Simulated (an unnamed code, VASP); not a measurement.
## YPt3: VASP beside the unnamed code

Wanted: the spread between two codes on one cell, functional and k mesh.

Method: plane waves, with VASP 6.6.1 beside it; relaxation of cell and atoms at PBEsol, in the unnamed code.

### Step 1. The structure

It takes space group Pm-3m (No. 221, cubic). The conventional cell has a = 4.069 Å, b = 4.069 Å, c = 4.069 Å, α = 90.00°, β = 90.00°, γ = 90.00°. Y has 12 Pt at 2.88 Å nearest. Nearest to Pt lie 4 Y at 2.88 Å and 8 Pt at 2.88 Å. Farther neighbours are not listed.

### Step 2. VASP: relaxation of cell and atoms, PBEsol

The relaxed volume is the usual yardstick between codes: its relative difference is about their pressure difference at one cell divided by the bulk modulus.

Lines of VASP's logs that name or quote its potential files are left out.

INCAR reads:

```
SYSTEM = YPt3
PREC = Accurate
ENCUT = 520
EDIFF = 1E-06
NELM = 100
ISMEAR = -1
SIGMA = 0.05
LREAL = .FALSE.
ALGO = Normal
GGA = PS
NBANDS = 26
LORBIT = 11
LWAVE = .FALSE.
LCHARG = .FALSE.
KPAR = 2
IBRION = 2
NSW = 60
ISIF = 3
EDIFFG = -0.01
```

POSCAR reads:

```
YPt3
1.0
    4.0690000000      0.0000000000      0.0000000000
    0.0000000000      4.0690000000      0.0000000000
    0.0000000000      0.0000000000      4.0690000000
Y Pt
1 3
Direct
    0.0000000000      0.0000000000      0.0000000000
    0.0000000000      0.5000000000      0.5000000000
    0.5000000000      0.0000000000      0.5000000000
    0.5000000000      0.5000000000      0.0000000000
```

KPOINTS reads:

```
Automatic mesh
0
Gamma
7 7 7
0 0 0
```

PAW data sets: Y_sv and Pt (PBE family, release 64).

Run with:

```bash
$ mpirun -np 2 vasp_std
```

Numbers of over 12 decimals in the logs are rounded to 6 here.

The program printed:

```text
[banner, memory and clock lines left out]
running    2 mpi-ranks, on    1 nodes
 distrk:  each k-point on    1 cores,    2 groups
 distr:  one band on    1 cores,    1 groups

 POSCAR found type information on POSCAR Y Pt
 POSCAR found :  2 types and       4 ions
|                                                                             |
|               ----> ADVICE to this user running VASP <----                  |
|                                                                             |
|     You enforced a specific xc type in the INCAR file but a different       |
|     [... a line on the potential file left out ...]
|     I HOPE YOU KNOW WHAT YOU ARE DOING!                                     |
|                                                                             |

 LDA part: xc-table for (Slater+PW92), standard interpolation
 POSCAR, INCAR and KPOINTS ok, starting setup
 FFT: planning ... GRIDC
 FFT: planning ... GRID_SOFT
 FFT: planning ... GRID
 WAVECAR not read
 entering main loop
       N       E                     dE             d eps       ncg     rms          rms(c)
DAV:   1     0.237102751084E+03    0.23710E+03   -0.21154E+04  1040   0.153E+03
DAV:   2    -0.234212419554E+02   -0.26052E+03   -0.25371E+03  1220   0.341E+02
DAV:   3    -0.332948092037E+02   -0.98736E+01   -0.97338E+01  1382   0.554E+01
DAV:   4    -0.335149590998E+02   -0.22015E+00   -0.21975E+00  1316   0.755E+00
DAV:   5    -0.335223029996E+02   -0.73439E-02   -0.73407E-02  1316   0.111E+00    0.536E+01
DAV:   6    -0.319299306898E+02    0.15924E+01   -0.74263E+00  1210   0.154E+01    0.222E+01
DAV:   7    -0.317345848974E+02    0.19535E+00   -0.11283E+00  1094   0.571E+00    0.145E+01
DAV:   8    -0.316733823372E+02    0.61203E-01   -0.44388E-01  1208   0.408E+00    0.174E+00
DAV:   9    -0.316690403703E+02    0.43420E-02   -0.44312E-02  1128   0.136E+00    0.473E-01
DAV:  10    -0.316671268468E+02    0.19135E-02   -0.82834E-03  1168   0.493E-01    0.210E-01
DAV:  11    -0.316671471024E+02   -0.20256E-04   -0.66745E-04  1100   0.149E-01    0.191E-01
DAV:  12    -0.316671058986E+02    0.41204E-04   -0.21576E-04  1102   0.869E-02    0.341E-02
DAV:  13    -0.316671062754E+02   -0.37688E-06   -0.12823E-05  1150   0.224E-02    0.461E-02
DAV:  14    -0.316671052649E+02    0.10106E-05   -0.13969E-06   824   0.724E-03    0.420E-03
DAV:  15    -0.316671053980E+02   -0.13313E-06   -0.37650E-07   562   0.389E-03
   1 F= -.31667105E+02 E0= -.31649984E+02  d E =-.316671E+02
 curvature:   0.00 expect dE= 0.000E+00 dE for cont linesearch  0.000E+00
 trial: gam= 0.00000 g(F)=  0.000E+00 g(S)=  0.889E-02 ort = 0.000E+00 (trialstep = 0.100E+01)
 search vector abs. value=  0.889E-02
 bond charge predicted
       N       E                     dE             d eps       ncg     rms          rms(c)
DAV:   1    -0.318119539173E+02   -0.14485E+00   -0.25374E+00  1040   0.115E+01    0.474E+00
DAV:   2    -0.316904921731E+02    0.12146E+00   -0.84083E-01  1208   0.544E+00    0.226E+00
DAV:   3    -0.316649047716E+02    0.25587E-01   -0.71724E-02  1156   0.156E+00    0.553E-01
DAV:   4    -0.316618294315E+02    0.30753E-02   -0.42807E-02  1466   0.907E-01    0.799E-01
DAV:   5    -0.316618919070E+02   -0.62476E-04   -0.15714E-03  1200   0.191E-01    0.675E-01
DAV:   6    -0.316625879800E+02   -0.69607E-03   -0.38579E-04  1236   0.123E-01    0.311E-01
DAV:   7    -0.316627551178E+02   -0.16714E-03   -0.44475E-04  1352   0.119E-01    0.495E-02
DAV:   8    -0.316627443092E+02    0.10809E-04   -0.35530E-05  1224   0.399E-02    0.244E-02
DAV:   9    -0.316627507746E+02   -0.64654E-05   -0.75754E-06  1408   0.943E-03    0.195E-02
DAV:  10    -0.316627520161E+02   -0.12416E-05   -0.14995E-06   814   0.889E-03    0.481E-03
DAV:  11    -0.316627520614E+02   -0.45305E-07   -0.10012E-07   534   0.193E-03
   2 F= -.31662752E+02 E0= -.31646056E+02  d E =0.435334E-02
 trial-energy change:    0.004353  1 .order    0.004473   -0.008887    0.017832
 step:   0.3386(harm=  0.3326)  dis= 0.00000  next Energy=   -31.668615 (dE=-0.151E-02)
 bond charge predicted
       N       E                     dE             d eps       ncg     rms          rms(c)
DAV:   1    -0.317322583698E+02   -0.69506E-01   -0.11420E+00  1040   0.763E+00    0.286E+00
DAV:   2    -0.316809342676E+02    0.51324E-01   -0.41622E-01  1228   0.358E+00    0.156E+00
DAV:   3    -0.316696533596E+02    0.11281E-01   -0.33210E-02  1186   0.106E+00    0.436E-01
DAV:   4    -0.316680728905E+02    0.15805E-02   -0.15629E-02  1444   0.561E-01    0.455E-01
DAV:   5    -0.316683834222E+02   -0.31053E-03   -0.98127E-04  1164   0.191E-01    0.248E-01
DAV:   6    -0.316686094934E+02   -0.22607E-03   -0.78278E-04  1658   0.113E-01    0.646E-02
DAV:   7    -0.316686054612E+02    0.40322E-05   -0.27549E-05  1188   0.316E-02    0.309E-02
DAV:   8    -0.316686127388E+02   -0.72777E-05   -0.12724E-05  1500   0.176E-02    0.186E-02
DAV:   9    -0.316686122919E+02    0.44695E-06   -0.11655E-06   760   0.658E-03
   3 F= -.31668612E+02 E0= -.31651633E+02  d E =-.150689E-02
 curvature:  -0.17 expect dE=-0.863E-08 dE for cont linesearch -0.863E-08
 trial: gam=-0.00241 g(F)=  0.539E-65 g(S)=  0.519E-07 ort = 0.215E-04 (trialstep = 0.868E+00)
 search vector abs. value=  0.100E-09
 reached required accuracy - stopping structural energy minimisation
```

OUTCAR, selected parts (step 2):

```text
ion  position               nearest neighbor table
   1  0.000  0.000  0.000-   2 2.88   3 2.88   4 2.88   2 2.88   3 2.88   2 2.88   4 2.88   2 2.88
                             3 2.88   4 2.88   3 2.88   4 2.88
   2  0.000  0.500  0.500-   1 2.88   3 2.88   4 2.88   1 2.88   4 2.88   1 2.88   3 2.88   1 2.88
                             3 2.88   4 2.88   4 2.88   3 2.88
   3  0.500  0.000  0.500-   1 2.88   2 2.88   4 2.88   1 2.88   4 2.88   2 2.88   4 2.88   4 2.88
                             1 2.88   2 2.88   1 2.88   2 2.88
   4  0.500  0.500  0.000-   1 2.88   2 2.88   3 2.88   2 2.88   3 2.88   1 2.88   3 2.88   3 2.88
                             1 2.88   2 2.88   2 2.88   1 2.88

  LATTYP: Found a simple cubic cell.
 ALAT       =     4.0690000000

 Subroutine GETGRP returns: Found 48 space group operations
 (whereof 48 operations were pure point group operations)

The static configuration has the point symmetry O_h .

 Found     20 irreducible k-points:

   k-points           NKPTS =     20   k-points in BZ     NKDIM =     20   number of bands    NBANDS=     26

   dimension x,y,z NGX =    30 NGY =   30 NGZ =   30
   dimension x,y,z NGXF=    60 NGYF=   60 NGZF=   60

   ENCUT  =  520.0 eV  38.22 Ry    6.18 a.u.   7.57  7.57  7.57*2*pi/ulx,y,z

   NELECT =      41.0000    total number of electrons

 k-points in reciprocal lattice and weights: Automatic mesh
   0.00000000  0.00000000  0.00000000       0.003
   0.14285714  0.00000000  0.00000000       0.017
   0.28571429  0.00000000  0.00000000       0.017
   0.42857143  0.00000000  0.00000000       0.017
   0.14285714  0.14285714  0.00000000       0.035
   0.28571429  0.14285714  0.00000000       0.070
   0.42857143  0.14285714  0.00000000       0.070
   0.28571429  0.28571429  0.00000000       0.035
   0.42857143  0.28571429  0.00000000       0.070
[...]
0.42857143  0.42857143  0.28571429       0.070
   0.42857143  0.42857143  0.42857143       0.023

 average (electrostatic) potential at core
       1 -30.2740       2 -64.8127       3 -64.8127       4 -64.8127

 E-fermi :   8.6253

 k-point     1 :       0.0000    0.0000    0.0000
  band No.  band energies     occupation
    ...
     13       6.0334      2.00000
     14       6.0334      2.00000
     15       7.6844      2.00000
     16       7.6844      2.00000
     17       8.5753      1.46263
     18       9.0467      0.00044
     19       9.0467      0.00044
     20       9.0467      0.00044
     21      11.5280      0.00000
     22      11.5280      0.00000
    ...

 k-point     2 :       0.1429    0.0000    0.0000
  band No.  band energies     occupation
    ...
     15       7.5035      2.00000
     16       7.6962      2.00000
     17       8.3490      1.99207
     18       8.3490      1.99207
     19       8.3700      1.98795
     20       9.0474      0.00043
     21       9.9759      0.00000
     22      11.7997      0.00000
     23      11.7997      0.00000
     24      12.6684      0.00000
    ...

 k-point     3 :       0.2857    0.0000    0.0000
  band No.  band energies     occupation
    ...
     16       7.1820      2.00000
     17       7.1820      2.00000
     18       7.5622      2.00000
     19       7.9147      2.00000
     20       7.9333      2.00000
     21       9.0487      0.00042
     22      11.5446      0.00000
     23      11.5446      0.00000
     24      12.4289      0.00000
     25      13.4497      0.00000
    ...

  Total       -0.0011975     -0.0011975     -0.0011975      0.0000000      0.0000000      0.0000000
  in kB       -0.0286522     -0.0286522     -0.0286522      0.0000000      0.0000000      0.0000000
  external PRESSURE =      -0.0286522 kB  Pullay stress =       0.0000000 kB

  energy-cutoff  :      520.00
  volume of cell :       66.96
      direct lattice vectors                 reciprocal lattice vectors
     4.060764527  0.000000000  0.000000000     0.246259046 -0.000000000  0.000000000
     0.000000000  4.060764527 -0.000000000     0.000000000  0.246259046 -0.000000000
    -0.000000000  0.000000000  4.060764527    -0.000000000  0.000000000  0.246259046

 POSITION                                       TOTAL-FORCE (eV/Angst)
 -----------------------------------------------------------------------------------
      0.00000      0.00000      0.00000        -0.000000     -0.000000      0.000000
      0.00000      2.03038      2.03038         0.000000      0.000000      0.000000
      2.03038      0.00000      2.03038        -0.000000      0.000000      0.000000
      2.03038      2.03038      0.00000        -0.000000     -0.000000      0.000000
 -----------------------------------------------------------------------------------
    total drift:                                0.000000      0.000000     -0.000000

  FREE ENERGIE OF THE ION-ELECTRON SYSTEM (eV)
  ---------------------------------------------------
  free  energy   TOTEN  =       -31.6686122919 eV

  energy  without entropy=      -31.6346529197  energy(sigma->0) =      -31.65163261

 reached required accuracy - stopping structural energy minimisation

 total charge
# of ion       s       p       d       f       tot
--------------------------------------------------
    1        2.268   6.542   1.230   0.115  10.156
    2        0.684   0.521   8.092   0.000   9.297
    3        0.684   0.521   8.092   0.000   9.297
    4        0.684   0.521   8.092   0.000   9.297
--------------------------------------------------
tot          4.320   8.106  25.507   0.115  38.047

[... 3 further parts left out ...]
```

CONTCAR:

```
YPt3
   1.00000000000000
     4.0607645272552153    0.0000000000000000    0.0000000000000000
     0.0000000000000000    4.0607645272552153   -0.0000000000000000
    -0.0000000000000000    0.0000000000000000    4.0607645272552153
  Y               Pt
     1     3
Direct
     0.0000000000000000    0.0000000000000000    0.0000000000000000
     0.0000000000000000    0.5000000000000000    0.5000000000000000
     0.5000000000000000    0.0000000000000000    0.5000000000000000
     0.5000000000000000    0.5000000000000000    0.0000000000000000
```

This run has no spin polarisation. Its electron count is odd, so without a moment it is a metal by construction.

### Step 3. The unnamed code: relaxation of cell and atoms, PBEsol

The unnamed code runs on its default PAW (the set named soft_2) files.

The same cell, functional, mesh and smearing now go to the unnamed code, which takes its cutoff from its data sets.

input.yaml reads:

```yaml
crystal:
  lattice:
    - [4.069, 0.0, 0.0]
    - [0.0, 4.069, 0.0]
    - [0.0, 0.0, 4.069]
  atoms:
    - { symbol: "Y", position: [0.0, 0.0, 0.0] }
    - { symbol: Pt, position: [0.0, 0.5, 0.5] }
    - { symbol: Pt, position: [0.5, 0.0, 0.5] }
    - { symbol: Pt, position: [0.5, 0.5, 0.0] }
hamiltonian:
  xc: pbesol
  pseudopotentials: { kind: paw }
kpoints:
  mp_grid: { grid: [7, 7, 7] }
scf:
  occupations: { method: fermi_dirac, width: 0.05 }
relax:
  f_tol: 0.01
  max_steps: 60
  cell: { stress_tol: 0.05 }
output:
  forces: true
  stress: true
```

Run with:

```bash
$ dft run input.yaml --threads 4 --pin off --max-ram 9216MiB --backend cpu --events-out ev --progress --plain --runs-dir out
```

The program printed:

```text
Engine: dft, aarch64-unknown-linux-gnu
Pseudopotentials: kind: paw
Pseudopotential: Y, paw, valence charge 11, recommended cutoff 420 eV (normal), Y.paw
Pseudopotential: Pt, paw, valence charge 18, recommended cutoff 420 eV (normal), Pt.paw
Functional definition: PBEsol
  exchange = pbesol_x
  correlation = pbesol_c
Crystal: 4 atoms, lattice volume = 67.369 Å³
Basis set: ecut = 420 eV, 1357 PW (Γ), exchange–correlation on 60×60×60 points (8 copies of the dense FFT grid, shifted against one another)
Bands: 39, of which v1, the nominal top of the filled ones, is band 33 counted from 1 (32 counted from 0)
Symmetry: 48 space group operations
Space group: Pm-3m (ITA 221), of the structure as read, at distance tolerance 4.1e-5 Å
k-points: 20 of 343
Non-local potential: Y, projectors of the file, l = 0: 3, l = 1: 2, l = 2: 2, l = 3: 1
Non-local potential: Pt, projectors of the file, l = 0: 3, l = 1: 2, l = 2: 2, l = 3: 1
PAW form: soft (Blöchl's): semilocal exchange-correlation on the pseudo side does not see the compensation charge
PAW frozen core: Y, regenerated for the run's functional, and the local potential with it (the file was generated under x = pbe(κ = 0.804, μ = 0.219515), c = pbe(β = 0.066725))
PAW frozen core: Pt, regenerated for the run's functional, and the local potential with it (the file was generated under x = pbe(κ = 0.804, μ = 0.219515), c = pbe(β = 0.066725))
PAW one-centre angular grid: Y, 590 points (default); XC on 64 Gauss nodes
PAW one-centre angular grid: Pt, 590 points (default); XC on 64 Gauss nodes
Initial density: superposition of atomic densities (neutral atoms: chi_scale 0, normalization atom), corrected by the library's trained network
Initial wavefunctions: pseudopotential atomic-orbital guess
Functional: x = pbesol(κ = 0.804, μ = 0.123457), c = pbesol(β = 0.046)
SCF iter   1: F=—  HF=-40950.490834 eV  |F-HF|=—  |Δ(HF+E_count)|=         —  Δρ=8.41e-3  dr2=6.16e-2  ethr=1.77e-3  ⟨swp⟩=5.8  Hψ=2652  notcnv=0
preconditioner: auto → Kerker (q_TF=auto, 2.712 Å⁻¹)  [metal: Δε(μ)=0.001 eV  Ē_g=9.597 eV  σ=0.050 eV  W_gap=0.01  n_scr=26 (ndim 8)  ℏωp=28.3 eV  f_vac=0.000  D(μ)=4.37/eV (n_scr^D=32)]
SCF iter   2: F=—  HF=-40950.484453 eV  |F-HF|=—  |Δ(HF+E_count)|=   6.38e-3  Δρ=3.93e-3  dr2=1.45e-2  ethr=9.47e-5  ⟨swp⟩=1.2  Hψ=961  notcnv=0
SCF iter   3: F=—  HF=-40950.482237 eV  |F-HF|=—  |Δ(HF+E_count)|=   2.22e-3  Δρ=7.21e-4  dr2=4.67e-4  ethr=2.23e-5  ⟨swp⟩=2.2  Hψ=958  notcnv=0
SCF iter   4: F=—  HF=-40950.482149 eV  |F-HF|=—  |Δ(HF+E_count)|=   8.78e-5  Δρ=1.56e-4  dr2=4.10e-5  ethr=7.18e-7  ⟨swp⟩=2.6  Hψ=1041  notcnv=0
SCF iter   5: F=—  HF=-40950.482144 eV  |F-HF|=—  |Δ(HF+E_count)|=   5.04e-6  Δρ=4.18e-5  dr2=1.34e-6  ethr=6.31e-8  ⟨swp⟩=2.0  Hψ=1016  notcnv=0
SCF iter   6: F=-40950.482143 eV  HF=-40950.482143 eV  |F-HF|=3.70e-8  |Δ(HF+E_count)|=   4.69e-7  Δρ=9.65e-6  dr2=6.46e-8  ethr=1.54e-10  ⟨swp⟩=4.3  Hψ=2573  notcnv=0
SCF 1 converged in 6 iterations: F = -40950.482143 eV  dr2 = 6.46e-8
  greatest PAW one-centre occupation: 1.000 electrons in one spin orbital (limit 2), on the Pt atom at site 3 (counted from 0), in its partial waves of l = 0
relax step   1: F+E_penalty+E_count = -40950.48214335 eV  Δ(F+E_penalty+E_count) = +0.000e0 eV  max|allowed force component| = 7.783e-29 eV/Å  Δτ_max = 0.0000 Å  P = -0.897 GPa  Ω = 67.369 Å³  (6 SCF iters, dr2 threshold 1.00e-7 eV, accepted)
[...]
relax step   2: F+E_penalty+E_count = -40950.47789902 eV  Δ(F+E_penalty+E_count) = +4.244e-3 eV  max|allowed force component| = 3.898e-29 eV/Å  Δτ_max = 0.0000 Å  P = +2.294 GPa  Ω = 66.294 Å³  energy of the carried Pulay correction = +2.749e-4 eV  (6 SCF iters, dr2 threshold 4.00e-7 eV, rejected (line search))
[...]
relax step   3: F+E_penalty+E_count = -40950.48310055 eV  Δ(F+E_penalty+E_count) = -9.572e-4 eV  max|allowed force component| = 1.440e-29 eV/Å  Δτ_max = 0.0000 Å  P = -0.021 GPa  Ω = 67.064 Å³  energy of the carried Pulay correction = +7.769e-5 eV  (8 SCF iters, accepted)
[...]
relax step   4: F+E_penalty+E_count = -40950.48300238 eV  Δ(F+E_penalty+E_count) = +9.818e-5 eV  max|allowed force component| = 3.793e-29 eV/Å  Δτ_max = 0.0000 Å  P = -0.019 GPa  Ω = 67.064 Å³  stress off target by 1.90e-2 GPa  SCF on the basis re-selected at this cell (its energy is not comparable with the rows above)  (8 SCF iters)
basis re-selected at this cell: Δ(F+E_penalty+E_count) = +9.818e-5 eV, ΔP = +0.002 GPa vs the last step (what re-selecting the basis moved, of the pressure what is left beyond the Pulay correction that the steps carried, after the strain that the cell walked since its last selection, with what the two solves' SCF thresholds leave and, on support functions, any second-order correction that the steps lacked; it is no m [...]
SCF converged after 8 iterations
Free energy (F): -40950.483002 eV
Harris-Foulkes:  -40950.483002 eV  (|F-HF|=0.00e0)
Internal energy: -40950.449101 eV  (E = F + TS)
E sigma→0 (E₀):  -40950.466052 eV
Entropy (-TS):   -0.033901 eV (-8.475 meV/atom)
Fermi energy:    19.887948 eV
--- Per-component energies (eV) ---
  E_band       = -548.140375
  E_kinetic    = 2226.953013
  E_local      = -5464.426319  (includes V_loc(G=0)·N_el)
  E_nonlocal   = 659.828721
  E_hartree    = 2035.271576
  E_xc         = -956.999927
  E_vxc        = -1111.022390  (∫ρ·V_xc dr)
  E_paw        = -30723.299391  (= ΣΔE_a)
  E_vpaw       = -930.017169  (= ΣTr[D̂ρ^β])
  E_aug_tail   = 0.000618  (compensation charges beyond the density's cutoff)
  E_ewald      = -8728.787106
  E_core_change = 1.009716  (= ΣΔE_core)
  E_smearing   = -0.033901  (= −TS)
  E_closure    = -0.000000  (closes the sum)
  Σ components = -40950.483002   (vs F -40950.483002, Δ=0.00e0)
--- Forces (eV/Å), atoms counted from 1 ---
  atom   1  Y      0.00000000    -0.00000000    -0.00000000
  atom   2  Pt     0.00000000     0.00000000    -0.00000000
  atom   3  Pt    -0.00000000    -0.00000000     0.00000000
  atom   4  Pt     0.00000000     0.00000000     0.00000000
  max |Σ_I F_I| component: 3.58e-29 eV/Å
--- Stress (GPa, compression-positive) ---
       -0.019048       0.000000      -0.000000
        0.000000      -0.019048      -0.000000
       -0.000000      -0.000000      -0.019048
  P = ⅓ Tr σ = -0.0190 GPa (-0.190 kbar)
--- Relaxed structure (3 steps of the walk, 2 accepted, 1 SCFs on fresh bases) ---
  F+E_penalty+E_count = -40950.48300238 eV   max|allowed force component| = 3.793e-29 eV/Å   (the final SCF, on the basis selected at the relaxed cell)
  cell:  # Å, volume = 67.0637 Å³
    - [4.062834, 0, 0]
    - [0, 4.062834, 0.0]
    - [0, 0.0, 4.062834]
  atoms:
    - { symbol: Y, position: [0, 0, 0] }
    - { symbol: Pt, position: [0, 0.5, 0.5] }
    - { symbol: Pt, position: [0.5, 0, 0.5] }
    - { symbol: Pt, position: [0.5, 0.5, 0] }
```

It took 3 s on 4 threads of Arm Neoverse V2, shared host; peak memory 0.39 GiB; 9.1 s of CPU time.

### Step 4. Side by side

Known differences besides the PAW data sets themselves: both relaxations stop at a tolerance, which leaves soft axes loose, and VASP keeps its plane-wave basis; the data sets hold 65 valence electrons in the unnamed code (default PAW (the set named soft_2) files) and 41 in VASP; the cutoff is 420 eV in the unnamed code and 520 eV in VASP; the unnamed code makes its cores anew for this functional, VASP keeps those of its PBE data sets; VASP leaves aspherical gradient terms in its spheres out (LASPH is not set), the unnamed code keeps them; the unnamed code adds a Pulay correction to the stress that steers its cell, VASP none. Total energies have different zeros and are not compared.

Both answers:

| quantity | unnamed code | VASP | difference |
| --- | --- | --- | --- |
| volume (Å³) | 67.06 | 66.96 | +0.15 % |
| edge a after relaxation, in the typed setting (Å) | 4.063 | 4.061 | +0.05 % |

The walks stopped with -0.02 GPa left in the unnamed code and 0.00 GPa in VASP; each walk ends within a tolerance, so the volume difference is uncertain by about these residues over the bulk modulus, most in soft cells.

### Step 5. Summary of results

```
difference in volume (relaxation of cell and atoms, PBEsol) : 0.15 %
```

The difference in volume is 0.15 % (relaxation of cell and atoms, PBEsol), within the 1.2 % picked in this series as the mark of a large difference, as far as the stopping tolerances let one tell. How closely two codes agree says nothing of how well the functional describes the real material.

[Lines on the potential files, build, host, timing and source positions are cut from VASP's logs without a mark.]

[Logs are printed without paths, hosts, clocks, repeated set-up lines and the standing remarks that a program may print on its own settings, such as how far it seeks lower states.]

[Hosts, paths, dates, database ids (printed as entryN), source tags and the programs' standing remarks are cut or masked in the printed files.]
